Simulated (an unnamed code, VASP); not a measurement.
# TiAl in two plane-wave programs, part 2 of 2

Wanted: the spread between two codes on one cell, functional and k mesh. The cell is taken from a series of runs on this material, whose earlier steps may have relaxed, scaled, displaced or heated it; both programs get it as it stands.

VASP 6.6.1 and the unnamed code.

So far. Step 5 (unnamed code: single point, PBEsol, pair 2): The run ends at a pressure of 0.09 GPa, with forces up to 0.12 eV/Å. Step 6 (VASP: single point, PBEsol, pair 2): The run ends at a pressure of 0.14 GPa, with forces up to 0.12 eV/Å.

## 8. The unnamed code: single point, PBEsol, pair 3

Level of this step: the unnamed code beside VASP: Kohn-Sham DFT, plane waves, PBEsol (unnamed code).

With cell and atoms fixed, the geometry can't cause a difference; cores, projectors, grids and the points listed under the comparison can.

The cell is taken from a series of runs on this material, whose earlier steps may have relaxed, scaled, displaced or heated it; both programs get it as it stands.

File input.yaml:

```yaml
crystal:
  lattice:
    - [-3.1556724881, 0.0, 0.0]
    - [0.0, -3.1556724881, -3.1556724881]
    - [0.0, -3.1556724881, 3.1556724881]
  atoms:
    - { symbol: Ti, position: [0.5, 0.0347326707, 0.5347326707] }
    - { symbol: Ti, position: [0.5, 0.4652673293, -0.0347326707] }
    - { symbol: Al, position: [0.0, 0.9651421368, 0.0348578632] }
    - { symbol: Al, position: [0.0, 0.5348578632, 0.4651421368] }
kpoints:
  mp_grid: { grid: [14, 10, 10] }
hamiltonian:
  xc: pbesol
  pseudopotentials: { kind: paw, paw: { folder: soft_1 }, xc_functional: pbe }
scf:
  occupations: { method: methfessel_paxton, width: 0.2 }
output:
  forces: true
  stress: true
  eigenvalues: true
```

Run with:

```
dft run input.yaml --threads 4 --pin off --max-ram 10240MiB --backend cpu --events-out ev --progress --plain --runs-dir out
```

Numbers of over 12 decimals in the logs are rounded to 6 here.

The log of the run:

```text
[...]
Crystal: 4 atoms, lattice volume = 62.850 Å³
Basis set: ecut = 420 eV, 1243 PW (Γ), exchange–correlation on 48×60×60 points (8 copies of the dense FFT grid, shifted against one another)
Bands: 19, of which v1, the nominal top of the filled ones, is band 15 counted from 1 (14 counted from 0)
Symmetry: 8 space group operations
[...]
k-points: 248 of 1400
[...]
--- Band table (eV; the first three rows and the last of 248) ---
  k-point 0: bands = [... 11 lower, 9.4615, 10.1189, 10.1278, 10.4849, 12.1604, 12.4353, 13.3452, 13.5645]
  k-point 1: bands = [... 11 lower, 9.3586, 10.1371, 10.3032, 10.6557, 12.1675, 12.4379, 13.2867, 13.4030]
  k-point 2: bands = [... 11 lower, 9.3644, 10.1438, 10.3750, 11.0518, 12.1839, 12.4510, 12.9877, 13.1108]
  k-point 247: bands = [... 11 lower, 9.2517, 9.4893, 9.5915, 10.2584, 10.5955, 12.0538, 12.3768, 12.6260]
[key lines of the parts left out:]
SCF converged after 8 iterations
Free energy (F): -5998.008751 eV
Fermi energy:    11.419178 eV
P = ⅓ Tr σ = 0.9793 GPa (9.793 kbar)
```

Run time: 5.7 s. Hardware: 4 threads of Arm Neoverse V1, shared host; peak memory 0.52 GiB.

The run ends at a pressure of 0.98 GPa, with forces up to 0.33 eV/Å.

## 9. VASP: single point, PBEsol, pair 3

The same cell, functional, mesh and smearing now go to VASP, with its own data sets.

File INCAR:

```
SYSTEM = TiAl
PREC = Accurate
ENCUT = 500
EDIFF = 1E-06
NELM = 120
ISMEAR = 1
SIGMA = 0.2
LREAL = .FALSE.
ALGO = Normal
GGA = PS
NBANDS = 21
LASPH = .TRUE.
LORBIT = 11
LWAVE = .FALSE.
LCHARG = .FALSE.
ISIF = 2
GGA_COMPAT = .FALSE.
KPAR = 2
```

File POSCAR:

```
TiAl
1.0
   -3.1556724881      0.0000000000      0.0000000000
    0.0000000000     -3.1556724881     -3.1556724881
    0.0000000000     -3.1556724881      3.1556724881
Ti Al
2 2
Direct
    0.5000000000      0.0347326707      0.5347326707
    0.5000000000      0.4652673293      0.9652673293
    0.0000000000      0.9651421368      0.0348578632
    0.0000000000      0.5348578632      0.4651421368
```

File KPOINTS:

```
Automatic mesh
0
Gamma
14 10 10
0 0 0
```

Potentials, in the order of the species: Ti_sv and Al (PBE family, release 64).

Run with:

```
mpirun -np 2 vasp_std
```

The log of the run:

```text
[... set-up lines as in an earlier step ...]
 entering main loop
       N       E                     dE             d eps       ncg     rms          rms(c)
DAV:   1     0.296121249355E+03    0.29612E+03   -0.14329E+04 10464   0.150E+03
DAV:   2     0.478977935250E+01   -0.29133E+03   -0.28462E+03 10466   0.448E+02
DAV:   3    -0.269518856883E+02   -0.31742E+02   -0.30809E+02 19893   0.122E+02
DAV:   4    -0.292634726445E+02   -0.23116E+01   -0.22843E+01 13514   0.312E+01
[...]
DAV:  11    -0.259664082947E+02   -0.16775E-03   -0.52205E-04 15652   0.210E-01    0.114E-02
DAV:  12    -0.259664122402E+02   -0.39454E-05   -0.31799E-05 13859   0.424E-02    0.761E-03
DAV:  13    -0.259664120634E+02    0.17672E-06   -0.15545E-06  9795   0.170E-02
   1 F= -.25966412E+02 E0= -.25962074E+02  d E =-.130140E-01
```

From OUTCAR (step 9):

```text
  Total       -1.6387990      1.5238916      1.3183679      0.0000000      0.0000000      0.0000000
  in kB      -41.7763503     38.8471265     33.6079049      0.0000000      0.0000000      0.0000000
  external PRESSURE =      10.2262270 kB  Pullay stress =       0.0000000 kB

 POSITION                                       TOTAL-FORCE (eV/Angst)
 -----------------------------------------------------------------------------------
     -1.57784     -1.79705      1.57784         0.000000      0.323132      0.000000
     -1.57784     -4.51430      1.57784         0.000000     -0.323132      0.000000
      0.00000     -3.15567     -2.93567         0.000000      0.000000     -0.044072
      0.00000     -3.15567     -0.22000         0.000000      0.000000      0.044072
 -----------------------------------------------------------------------------------
    total drift:                               -0.000000     -0.000000     -0.000000

  FREE ENERGIE OF THE ION-ELECTRON SYSTEM (eV)
  ---------------------------------------------------
  free  energy   TOTEN  =       -25.9664120634 eV

  energy  without entropy=      -25.9533980845  energy(sigma->0) =      -25.96207407

[... 2 parts as in an earlier step ...]

[... 1 further part left out ...]
[key lines of the parts left out:]
E-fermi :   8.7329
```

The run ends at a pressure of 1.02 GPa, with forces up to 0.32 eV/Å.

## 10. Side by side

Compared:

```csv
quantity,unnamed code,VASP,difference
pressure (GPa),0.98,1.02,-0.04
```

Forces (eV/Å; atoms numbered as in POSCAR):

```csv
atom,"unnamed code x, y, z","VASP x, y, z"
Ti1,"0.000, 0.328, 0.000","0.000, 0.323, 0.000"
Ti2,"0.000, -0.328, 0.000","0.000, -0.323, 0.000"
Al3,"0.000, 0.000, -0.040","0.000, 0.000, -0.044"
Al4,"0.000, 0.000, 0.040","0.000, 0.000, 0.044"
```

The forces differ by 2.5 meV/Å r.m.s., which is 1.9 % of the r.m.s. force of 0.133 eV/Å (both taken over all components).

## 11. Outcome

| Property | Result |
| --- | --- |
| difference in pressure (single point, PBEsol, pair 1) | -0.015 GPa |
| r.m.s. force difference (single point, PBEsol, pair 2) | 0.67 meV/Å |
| r.m.s. force difference (single point, PBEsol, pair 3) | 2.5 meV/Å |

What this shows: The r.m.s. force difference is 2.5 meV/Å (single point, PBEsol, pair 3), within the 12 meV/Å picked in this series as the mark of a large difference. 5 further pairs of this series are not shown here. How closely two codes agree says nothing of how well the functional describes the real material.

[Lines on the potential files, build, host, timing and source positions are cut from VASP's logs without a mark.]

[Logs are printed without paths, hosts, clocks, repeated set-up lines and the standing remarks that a program may print on its own settings, such as how far it seeks lower states.]

[Hosts, paths, dates, database ids (printed as entryN), source tags and the programs' standing remarks are cut or masked in the printed files.]

[VASP runs that did not converge can be left out without a line of their own.]
